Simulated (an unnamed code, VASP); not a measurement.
# Cross-check of Te2W between VASP and the unnamed code

Wanted: the spread between two codes on one cell, functional and k mesh. The structure shown is the end of the VASP relaxation below.

Calculated with the unnamed code; plane waves, with VASP 6.6.1 beside it; single point at LDA and band structure at LDA.

## Step 1: The structure

The cell holds 3 atoms: 2 Te and 1 W. Its edges and angles: a = 3.562 Å, b = 3.562 Å, c = 18.591 Å, α = 90.0°, β = 90.0°, γ = 120.0°. It derives from Te2W. As first built, before any earlier steps moved the atoms: kind sheets cut from a layered crystal; sheets 1. Vacuum lies along c.

## Step 2: VASP: relaxation, LDA

This run makes the geometry at which the two programs are then compared.

Lines of VASP's logs that name or quote its potential files are left out.

INCAR reads:

```
SYSTEM = Te2W
PREC = Normal
ENCUT = 300
EDIFF = 1E-05
NELM = 120
ISMEAR = 0
SIGMA = 0.05
LREAL = .FALSE.
ALGO = Fast
GGA = CA
NBANDS = 15
LASPH = .TRUE.
LORBIT = 11
LWAVE = .FALSE.
LCHARG = .FALSE.
KPAR = 2
IBRION = 2
NSW = 40
ISIF = 2
EDIFFG = -0.03
POTIM = 0.4
MAXMIX = 40
IDIPOL = 3
LDIPOL = .TRUE.
DIPOL = 0.5 0.5 0.5
```

POSCAR reads:

```
Te2W
1.0
    3.5618964630      0.0000000000      0.0000000000
   -1.7809482310      3.0846928220      0.0000000000
    0.0000000000      0.0000000000     18.5910695801
Te W
2 1
Direct
    0.3333333330      0.6666666670      0.5965805000
    0.3333333330      0.6666666670      0.4034195000
    0.0000000000      0.0000000000      0.5000486850
```

KPOINTS reads:

```
Automatic mesh
0
Gamma
9 9 1
0 0 0
```

Potentials, in the order of the species: Te and W (LDA family, release 64).

Command:

```bash
$ mpirun -np 2 vasp_std
```

Numbers of over 12 decimals in the logs are rounded to 6 here.

What it wrote:

```text
[banner, memory and clock lines left out]
running    2 mpi-ranks, on    1 nodes
 distrk:  each k-point on    1 cores,    2 groups
 distr:  one band on    1 cores,    1 groups

 POSCAR found type information on POSCAR TeW
 POSCAR found :  2 types and       3 ions
 LDA part: xc-table for (Slater(with rela. corr.)+CA(PZ))
 , standard interpolation
 POSCAR, INCAR and KPOINTS ok, starting setup
 FFT: planning ... GRIDC
 FFT: planning ... GRID_SOFT
 FFT: planning ... GRID
 WAVECAR not read
 entering main loop
       N       E                     dE             d eps       ncg     rms          rms(c)
DAV:   1     0.850407481444E+02    0.85041E+02   -0.44331E+03   360   0.572E+02
DAV:   2    -0.133683412006E+02   -0.98409E+02   -0.93258E+02   565   0.130E+02
DAV:   3    -0.224294559717E+02   -0.90611E+01   -0.89296E+01   500   0.467E+01
DAV:   4    -0.226690137885E+02   -0.23956E+00   -0.23917E+00   491   0.958E+00
DAV:   5    -0.226768163963E+02   -0.78026E-02   -0.78022E-02   566   0.153E+00    0.201E+01
RMM:   6    -0.220833261687E+02    0.59349E+00   -0.13997E+00   360   0.579E+00    0.875E+00
RMM:   7    -0.219238471739E+02    0.15948E+00   -0.59256E-01   360   0.378E+00    0.400E+00
RMM:   8    -0.218727276963E+02    0.51119E-01   -0.24455E-01   360   0.265E+00    0.445E-01
RMM:   9    -0.218715917629E+02    0.11359E-02   -0.27529E-02   367   0.123E+00    0.533E-01
RMM:  10    -0.218723070397E+02   -0.71528E-03   -0.70864E-03   390   0.413E-01    0.569E-01
RMM:  11    -0.218733452707E+02   -0.10382E-02   -0.34290E-03   362   0.275E-01    0.539E-01
RMM:  12    -0.218728514003E+02    0.49387E-03   -0.86067E-04   360   0.173E-01    0.477E-01
RMM:  13    -0.218726838997E+02    0.16750E-03   -0.51636E-04   360   0.120E-01    0.331E-01
RMM:  14    -0.218727505664E+02   -0.66667E-04   -0.81531E-04   363   0.141E-01    0.148E-02
RMM:  15    -0.218728335885E+02   -0.83022E-04   -0.14630E-04   338   0.672E-02    0.212E-02
RMM:  16    -0.218728888476E+02   -0.55259E-04   -0.28833E-05   285   0.269E-02    0.478E-02
RMM:  17    -0.218729068959E+02   -0.18048E-04   -0.10355E-05   255   0.156E-02    0.458E-02
RMM:  18    -0.218729290153E+02   -0.22119E-04   -0.13282E-05   252   0.175E-02    0.857E-03
RMM:  19    -0.218729410605E+02   -0.12045E-04   -0.78131E-06   247   0.120E-02    0.429E-03
RMM:  20    -0.218729508241E+02   -0.97637E-05   -0.84859E-07   193   0.571E-03
   1 F= -.21872951E+02 E0= -.21872951E+02  d E =-.218730E+02
 curvature:   0.00 expect dE= 0.000E+00 dE for cont linesearch  0.000E+00
 trial: gam= 0.00000 g(F)=  0.159E-01 g(S)=  0.000E+00 ort = 0.000E+00 (trialstep = 0.100E+01)
 search vector abs. value=  0.159E-01
 bond charge predicted
       N       E                     dE             d eps       ncg     rms          rms(c)
DAV:   1    -0.218838021008E+02   -0.10861E-01   -0.28240E-01   430   0.281E+00    0.389E-01
RMM:   2    -0.218850569205E+02   -0.12548E-02   -0.13474E-02   360   0.661E-01    0.315E-01
RMM:   3    -0.218840729762E+02    0.98394E-03   -0.18017E-03   361   0.296E-01    0.177E-01
RMM:   4    -0.218846284474E+02   -0.55547E-03   -0.46165E-04   376   0.134E-01    0.240E-01
RMM:   5    -0.218844312824E+02    0.19716E-03   -0.28757E-04   364   0.100E-01    0.104E-01
RMM:   6    -0.218843762682E+02    0.55014E-04   -0.17558E-04   352   0.658E-02    0.507E-02
RMM:   7    -0.218843849351E+02   -0.86669E-05   -0.16493E-05   262   0.278E-02
   2 F= -.21884385E+02 E0= -.21884385E+02  d E =-.114341E-01
 trial-energy change:   -0.011434  1 .order   -0.011441   -0.015906   -0.006977
 step:   1.7813(harm=  1.7813)  dis= 0.03187  next Energy=   -21.887118 (dE=-0.142E-01)
 bond charge predicted
       N       E                     dE             d eps       ncg     rms          rms(c)
DAV:   1    -0.218866365645E+02   -0.22603E-02   -0.17276E-01   395   0.220E+00    0.262E-01
RMM:   2    -0.218867338798E+02   -0.97315E-04   -0.64541E-03   360   0.495E-01    0.104E-01
RMM:   3    -0.218868398745E+02   -0.10599E-03   -0.83053E-04   364   0.191E-01    0.118E-01
RMM:   4    -0.218868373488E+02    0.25257E-05   -0.22721E-04   385   0.986E-02    0.739E-02
RMM:   5    -0.218868287662E+02    0.85826E-05   -0.55117E-05   334   0.471E-02
   3 F= -.21886829E+02 E0= -.21886829E+02  d E =-.138779E-01
 curvature:  -0.89 expect dE=-0.580E-04 dE for cont linesearch -0.194E-04
 trial: gam= 0.00000 g(F)=  0.651E-04 g(S)=  0.000E+00 ort =-0.588E-03 (trialstep = 0.116E+01)
 search vector abs. value=  0.651E-04
 reached required accuracy - stopping structural energy minimisation
```

OUTCAR, selected parts (step 2):

```text
ion  position               nearest neighbor table
   1  0.333  0.667  0.597-   3 2.73   3 2.73   3 2.73   2 3.59
   2  0.333  0.667  0.403-   3 2.73   3 2.73   3 2.73   1 3.59
   3  0.000  0.000  0.500-   1 2.73   1 2.73   1 2.73   2 2.73   2 2.73   2 2.73

  LATTYP: Found a hexagonal cell.
 ALAT       =     3.5618964630
 C/A-ratio  =     5.2194300910

 Subroutine GETGRP returns: Found  6 space group operations
 (whereof  6 operations were pure point group operations)

The static configuration has the point symmetry C_3v.

 Found     12 irreducible k-points:

   k-points           NKPTS =     12   k-points in BZ     NKDIM =     12   number of bands    NBANDS=     15

   dimension x,y,z NGX =    16 NGY =   16 NGZ =   80
   dimension x,y,z NGXF=    32 NGYF=   32 NGZF=  160

   ENCUT  =  300.0 eV  22.05 Ry    4.70 a.u.   5.03  5.03 26.26*2*pi/ulx,y,z

   NELECT =      18.0000    total number of electrons

 k-points in reciprocal lattice and weights: Automatic mesh
   0.00000000  0.00000000  0.00000000       0.012
   0.11111111  0.00000000  0.00000000       0.074
   0.22222222  0.00000000  0.00000000       0.074
   0.33333333  0.00000000  0.00000000       0.074
   0.44444444  0.00000000  0.00000000       0.074
   0.11111111  0.11111111  0.00000000       0.074
   0.22222222  0.11111111  0.00000000       0.148
   0.33333333  0.11111111  0.00000000       0.148
   0.44444444  0.11111111  0.00000000       0.074
   0.22222222  0.22222222  0.00000000       0.074
   0.33333333  0.22222222  0.00000000       0.148
   0.33333333  0.33333333  0.00000000       0.025

 dipolmoment           0.000000      0.000000     -0.000141 electrons x Angstroem

 average (electrostatic) potential at core
       1 -95.4876       2 -95.4860       3 -46.5154

 E-fermi :  -0.4498

 k-point     1 :       0.0000    0.0000    0.0000
  band No.  band energies     occupation
    ...
      5      -2.6355      2.00000
      6      -2.3892      2.00000
      7      -1.6641      2.00000
      8      -1.6641      2.00000
      9      -1.0123      2.00000
     10       2.4612      0.00000
     11       2.4612      0.00000
     12       2.7907      0.00000
     13       2.7908      0.00000
     14       3.5101      0.00000
    ...

 k-point     2 :       0.1111    0.0000    0.0000
  band No.  band energies     occupation
    ...
      5      -2.7633      2.00000
      6      -2.4895      2.00000
      7      -1.9075      2.00000
      8      -1.5261      2.00000
      9      -1.0596      2.00000
     10       1.9376      0.00000
     11       1.9448      0.00000
     12       2.4467      0.00000
     13       2.6732      0.00000
     14       3.8779      0.00000
    ...

 k-point     3 :       0.2222    0.0000    0.0000
  band No.  band energies     occupation
    ...
      5      -3.5144      2.00000
      6      -2.4197      2.00000
      7      -2.0969      2.00000
      8      -1.7402      2.00000
      9      -1.3628      2.00000
     10       1.1381      0.00000
     11       1.7343      0.00000
     12       1.7833      0.00000
     13       3.0652      0.00000
     14       4.3432      0.00000
    ...

  Total       -1.9936942     -1.9936942     -0.0115045     -0.0000000      0.0000000      0.0000000
  in kB      -15.6376514    -15.6376514     -0.0902358     -0.0000000      0.0000000      0.0000000
  external PRESSURE =     -10.4551796 kB  Pullay stress =       0.0000000 kB

  energy-cutoff  :      300.00
  volume of cell :      204.27
      direct lattice vectors                 reciprocal lattice vectors
     3.561896463  0.000000000  0.000000000     0.280749317  0.162090694  0.000000000
    -1.780948231  3.084692822  0.000000000     0.000000000  0.324181388  0.000000000
     0.000000000  0.000000000 18.591069580     0.000000000  0.000000000  0.053789267

 POSITION                                       TOTAL-FORCE (eV/Angst)
 -----------------------------------------------------------------------------------
     -0.00000      2.05646     11.06057         0.000000     -0.000000      0.001838
     -0.00000      2.05646      7.53187        -0.000000      0.000000     -0.029915
     -0.00000      0.00000      9.29507        -0.000000     -0.000000      0.028078
 -----------------------------------------------------------------------------------
    total drift:                                0.000003     -0.000002      0.000891

  FREE ENERGIE OF THE ION-ELECTRON SYSTEM (eV)
  ---------------------------------------------------
  free  energy   TOTEN  =       -21.8868287662 eV

  energy  without entropy=      -21.8868287662  energy(sigma->0) =      -21.88682877

 reached required accuracy - stopping structural energy minimisation

 vacuum level on the upper side and lower side of the slab         4.339         4.341

 total charge
# of ion       s       p       d       tot
------------------------------------------
    1        1.385   2.010   0.070   3.466
    2        1.385   2.011   0.071   3.467
    3        0.518   0.522   4.250   5.290
--------------------------------------------------
tot          3.289   4.543   4.391  12.223

[... 3 further parts left out ...]
```

CONTCAR:

```
Te2W
   1.00000000000000
     3.5618964630000001    0.0000000000000000    0.0000000000000000
    -1.7809482310000000    3.0846928220000001    0.0000000000000000
     0.0000000000000000    0.0000000000000000   18.5910695801000010
  Te              W
     2     1
Direct
     0.3333333329999988    0.6666666670000012    0.5949399717224630
     0.3333333329999988    0.6666666670000012    0.4051338334727773
     0.0000000000000000    0.0000000000000000    0.4999748798047627
```

This run has no spin polarisation, although W can carry a moment. The data set W keeps the semicore shell frozen, which is cheaper and a little less accurate. The run keeps the 6 symmetry operations of its start, so it cannot find a distortion of lower symmetry.

## Step 3: unnamed code: single point, LDA

The unnamed code runs on its default PAW (the set named soft_2) files.

The same cell, functional (in two slightly different forms), mesh and smearing now go to the unnamed code, which takes its cutoff from its data sets.

input.yaml reads:

```yaml
crystal:
  lattice:
    - [3.56189646, 0.0, 0.0]
    - [-1.78094823, 3.08469282, 0.0]
    - [0.0, 0.0, 18.59106958]
  atoms:
    - { symbol: Te, position: [0.33333333, 0.66666667, 0.59493997] }
    - { symbol: Te, position: [0.33333333, 0.66666667, 0.40513383] }
    - { symbol: W, position: [0.0, 0.0, 0.49997488] }
hamiltonian:
  xc: lda
  pseudopotentials: { kind: paw }
kpoints:
  mp_grid: { grid: [9, 9, 1] }
scf:
  occupations: { method: gaussian, width: 0.05 }
  n_extra_bands: 4
efield:
  axis: 3
  dipole_correction: true
  ramp_width: 0.04
output:
  forces: true
  eigenvalues: true
  write_density: true
  write_potential: true
  elf: true
  volumetric_format: npy
```

Command:

```bash
$ dft run input.yaml --threads 2 --pin off --max-ram 4608MiB --backend cpu --events-out ev --progress --plain --runs-dir out
```

What it wrote:

```text
scf.n_extra_bands = 4 over 23 filled bands (N_el = 46.0): the run solves 27 bands
Engine: dft, aarch64-unknown-linux-gnu
Pseudopotentials: kind: paw
Pseudopotential: Te, paw, valence charge 16, recommended cutoff 420 eV (normal), Te.paw
Pseudopotential: W, paw, valence charge 14, recommended cutoff 420 eV (normal), W.paw
Functional definition: SPW92
  exchange = slater_x
  correlation = pw_c
Crystal: 3 atoms, lattice volume = 204.267 Å³
Basis set: ecut = 420 eV, 3957 PW (Γ)
Bands: 27, of which v1, the nominal top of the filled ones, is band 23 counted from 1 (22 counted from 0)
Symmetry: 6 space group operations
Space group: P3m1 (ITA 156), of the structure as read, at distance tolerance 5.9e-5 Å
k-points: 12 of 81 (time reversal used)
Non-local potential: Te, projectors of the file, l = 0: 2, l = 1: 2, l = 2: 2, l = 3: 2
Non-local potential: W, projectors of the file, l = 0: 3, l = 1: 2, l = 2: 2, l = 3: 1
PAW form: soft (Blöchl's): semilocal exchange-correlation on the pseudo side does not see the compensation charge
PAW frozen core: Te, regenerated for the run's functional, and the local potential with it (the file was generated under x = pbe(κ = 0.804, μ = 0.219515), c = pbe(β = 0.066725))
PAW frozen core: W, regenerated for the run's functional, and the local potential with it (the file was generated under x = pbe(κ = 0.804, μ = 0.219515), c = pbe(β = 0.066725))
PAW one-centre angular grid: Te, 590 points (default); XC on 64 Gauss nodes
PAW one-centre angular grid: W, 590 points (default); XC on 64 Gauss nodes
Initial density: superposition of atomic densities (neutral atoms: chi_scale 0, normalization atom), corrected by the library's trained network
Initial wavefunctions: pseudopotential atomic-orbital guess
Functional: x = slater, c = lda
SCF iter   1: F=—  HF=-23784.329023 eV  |F-HF|=—  |Δ(HF+E_count)|=         —  Δρ=4.13e-3  dr2=2.75e-2  ethr=1.77e-3  p=0.000 e·Å  D=3.96e-5 V/Å  ΔV_dip=-0.00 eV  dr2_dipole=1.37e-6  V_vac-E_F(+/−)=4.83/4.83 eV  ⟨swp⟩=9.3  Hψ=1633  notcnv=0
efield: sawtooth ramp at fractional position 0.9800 (placed from the atoms, in the widest stretch of the axis that holds none; the zero of the levels goes with the place), width 0.0400; the density the first Hamiltonian is built on has a dipole p = 0.000 e·Å; the dipole correction subtracts the counter field D = 3.96e-5 V/Å, which shifts the + side's vacuum level by -0.00 eV against the − side's; the planar-averaged density in the ramp window peaks in size at 5.1e-5 e/Å³
preconditioner: auto → Resta (q_TF=auto, 2.128 Å⁻¹)  ε∞=3.4  [insulator: Δε(μ)=0.966 eV  Ē_g=7.149 eV  σ=0.050 eV  W_gap=1.00  n_scr=30 (ndim 8)  ℏωp=11.0 eV  f_vac=0.609  D(μ)=0.00/eV (n_scr^D=0)  ε∞_Penn≈3.4  vacuum switching on, ρ_ref=3.7e-3 e/Å³]
SCF iter   2: F=—  HF=-23784.326153 eV  |F-HF|=—  |Δ(HF+E_count)|=   2.87e-3  Δρ=2.27e-3  dr2=1.12e-2  ethr=5.99e-5  p=0.000 e·Å  D=2.78e-4 V/Å  ΔV_dip=-0.01 eV  dr2_dipole=2.45e-6  V_vac-E_F(+/−)=4.65/4.66 eV  ⟨swp⟩=2.4  Hψ=660  notcnv=0
SCF iter   3: F=—  HF=-23784.325933 eV  |F-HF|=—  |Δ(HF+E_count)|=   2.19e-4  Δρ=1.25e-3  dr2=5.07e-3  ethr=2.44e-5  p=-0.000 e·Å  D=-2.45e-5 V/Å  ΔV_dip=0.00 eV  dr2_dipole=2.54e-6  V_vac-E_F(+/−)=4.70/4.70 eV  ⟨swp⟩=2.0  Hψ=453  notcnv=0
SCF iter   4: F=—  HF=-23784.325727 eV  |F-HF|=—  |Δ(HF+E_count)|=   2.07e-4  Δρ=1.67e-4  dr2=7.78e-5  ethr=1.10e-5  p=0.000 e·Å  D=2.34e-4 V/Å  ΔV_dip=-0.00 eV  dr2_dipole=6.88e-7  V_vac-E_F(+/−)=4.61/4.61 eV  ⟨swp⟩=2.0  Hψ=383  notcnv=0
SCF iter   5: F=—  HF=-23784.325729 eV  |F-HF|=—  |Δ(HF+E_count)|=   2.36e-6  Δρ=5.77e-5  dr2=3.00e-5  ethr=1.69e-7  p=-0.000 e·Å  D=-1.08e-4 V/Å  ΔV_dip=0.00 eV  dr2_dipole=6.49e-6  V_vac-E_F(+/−)=4.60/4.60 eV  ⟨swp⟩=2.4  Hψ=510  notcnv=0
SCF iter   6: F=—  HF=-23784.325736 eV  |F-HF|=—  |Δ(HF+E_count)|=   6.64e-6  Δρ=3.83e-5  dr2=2.71e-5  ethr=6.51e-8  p=0.001 e·Å  D=4.60e-4 V/Å  ΔV_dip=-0.01 eV  dr2_dipole=8.62e-6  V_vac-E_F(+/−)=4.59/4.60 eV  ⟨swp⟩=2.0  Hψ=381  notcnv=0
SCF iter   7: F=—  HF=-23784.325735 eV  |F-HF|=—  |Δ(HF+E_count)|=   1.05e-6  Δρ=1.50e-5  dr2=1.87e-6  ethr=5.89e-8  p=0.000 e·Å  D=2.18e-4 V/Å  ΔV_dip=-0.00 eV  dr2_dipole=3.42e-7  V_vac-E_F(+/−)=4.59/4.59 eV  ⟨swp⟩=2.0  Hψ=352  notcnv=0
SCF iter   8: F=—  HF=-23784.325735 eV  |F-HF|=—  |Δ(HF+E_count)|=   5.49e-7  Δρ=4.21e-6  dr2=1.20e-7  ethr=4.06e-9  p=0.000 e·Å  D=1.69e-4 V/Å  ΔV_dip=-0.00 eV  dr2_dipole=1.32e-8  V_vac-E_F(+/−)=4.59/4.59 eV  ⟨swp⟩=2.0  Hψ=404  notcnv=0
SCF iter   9: F=-23784.325735 eV  HF=-23784.325735 eV  |F-HF|=1.64e-9  |Δ(HF+E_count)|=   7.45e-8  Δρ=8.64e-7  dr2=4.99e-9  ethr=2.17e-10  p=0.000 e·Å  D=1.60e-4 V/Å  ΔV_dip=-0.00 eV  dr2_dipole=2.35e-10  V_vac-E_F(+/−)=4.59/4.59 eV  ⟨swp⟩=12.2  Hψ=2540  notcnv=0
SCF 1 converged in 9 iterations: F = -23784.325735 eV  dr2 = 4.99e-9
  greatest PAW one-centre occupation: 1.000 electrons in one spin orbital (limit 2), on the W atom at site 2 (counted from 0), in its partial waves of l = 0
WARN: The output density's exchange-correlation potential varies sharply where the density is thin. Do not read a vacuum level from v_tot or v_xc, or from such a field of the output density. On a cell that repeats whose density bears no net charge and no dipole along the vacuum's axis use v_es (v_loc + v_h of the components); under efield.dipole_correction with no amplitude use v_es + v_field, which holds any externa [...]
SCF converged after 9 iterations
Free energy (F): -23784.325735 eV
Harris-Foulkes:  -23784.325735 eV  (|F-HF|=1.64e-9)
Internal energy: -23784.325735 eV  (E = F + TS)
E sigma→0 (E₀):  -23784.325735 eV
Fermi energy:    1.845761 eV
Dipole field:    D = 0.000140 V/Å  (p = 0.000158 e·Å, saw-weighted, corrected)
Work function:   Φ+ = 4.5862 eV   Φ− = 4.5889 eV
Levels:          The Fermi level and band energies are counted from a zero that moves with the ramp; work functions are not
--- Per-component energies (eV) ---
  E_band       = -1122.633352
  E_kinetic    = 816.463703
  E_local      = -30147.493401  (includes V_loc(G=0)·N_el)
  E_nonlocal   = -601.266112
  E_hartree    = 15078.168291
  E_xc         = -513.023008
  E_vxc        = -449.114199  (∫ρ·V_xc dr)
  E_paw        = -17331.192954  (= ΣΔE_a)
  E_vpaw       = -897.549922  (= ΣTr[D̂ρ^β])
  E_aug_tail   = -0.000433  (compensation charges beyond the density's cutoff)
  E_efield     = 0.000000  (sawtooth field / dipole correction)
  E_vefield    = 0.000002  (∫n·V_field dr)
  E_ewald      = 8912.377704
  E_core_change = 1.640475  (= ΣΔE_core)
  E_smearing   = -0.000000  (= −TS)
  E_closure    = 0.000000  (closes the sum)
  Σ components = -23784.325735   (vs F -23784.325735, Δ=0.00e0)
--- Forces (eV/Å), atoms counted from 1 ---
  atom   1  Te     0.00000000    -0.00000000     0.00698545
  atom   2  Te    -0.00000000    -0.00000000    -0.03451327
  atom   3  W      0.00000000     0.00000000     0.02751365
  max |Σ_I F_I| component: 1.42e-5 eV/Å
--- Band table (eV; the first three rows and the last of 12) ---
  k-point 0: bands = [... 19 lower, -0.3805, 0.3734, 0.3734, 1.0184, 4.4663, 4.4663, 4.7932, 4.7932]
  k-point 1: bands = [... 19 lower, -0.4518, 0.1283, 0.4927, 0.9710, 3.9471, 3.9564, 4.4545, 4.6821]
  k-point 2: bands = [... 19 lower, -0.3862, -0.0626, 0.2613, 0.6677, 3.1623, 3.7614, 3.8017, 5.0817]
  k-point 11: bands = [... 19 lower, -1.7999, -1.6959, -0.3585, 1.3679, 2.3236, 3.6433, 4.2692, 5.8256]
```

Elapsed: 7.2 s, on 2 threads of Arm Neoverse N1, shared host; peak memory 0.38 GiB.

The column dr2 measures how far the density is from self-consistency, as an energy; F and HF (Harris–Foulkes) agree once it is small.

## Step 4: Comparison

Known differences besides the PAW data sets themselves: the two LDA forms differ slightly; the data sets hold 46 valence electrons in the unnamed code (default PAW (the set named soft_2) files) and 18 in VASP; the cutoff is 420 eV in the unnamed code and 300 eV in VASP (PREC = Normal); the unnamed code makes its cores anew for this functional, VASP keeps those of its LDA data sets. Total energies have different zeros and are not compared.

The two programs side by side:

```csv
quantity,unnamed code,VASP,difference
gap on the k mesh (eV),0.956,0.955,+0.001
```

At this near-relaxed geometry the largest component of a force difference is 5 meV/Å.

(Part 1 of 2 ends here.)

[Lines on the potential files, build, host, timing and source positions are cut from VASP's logs without a mark.]

[Logs are printed without paths, hosts, clocks, repeated set-up lines and the standing remarks that a program may print on its own settings, such as how far it seeks lower states.]

[Hosts, paths, dates, database ids (printed as entryN), source tags and the programs' standing remarks are cut or masked in the printed files.]
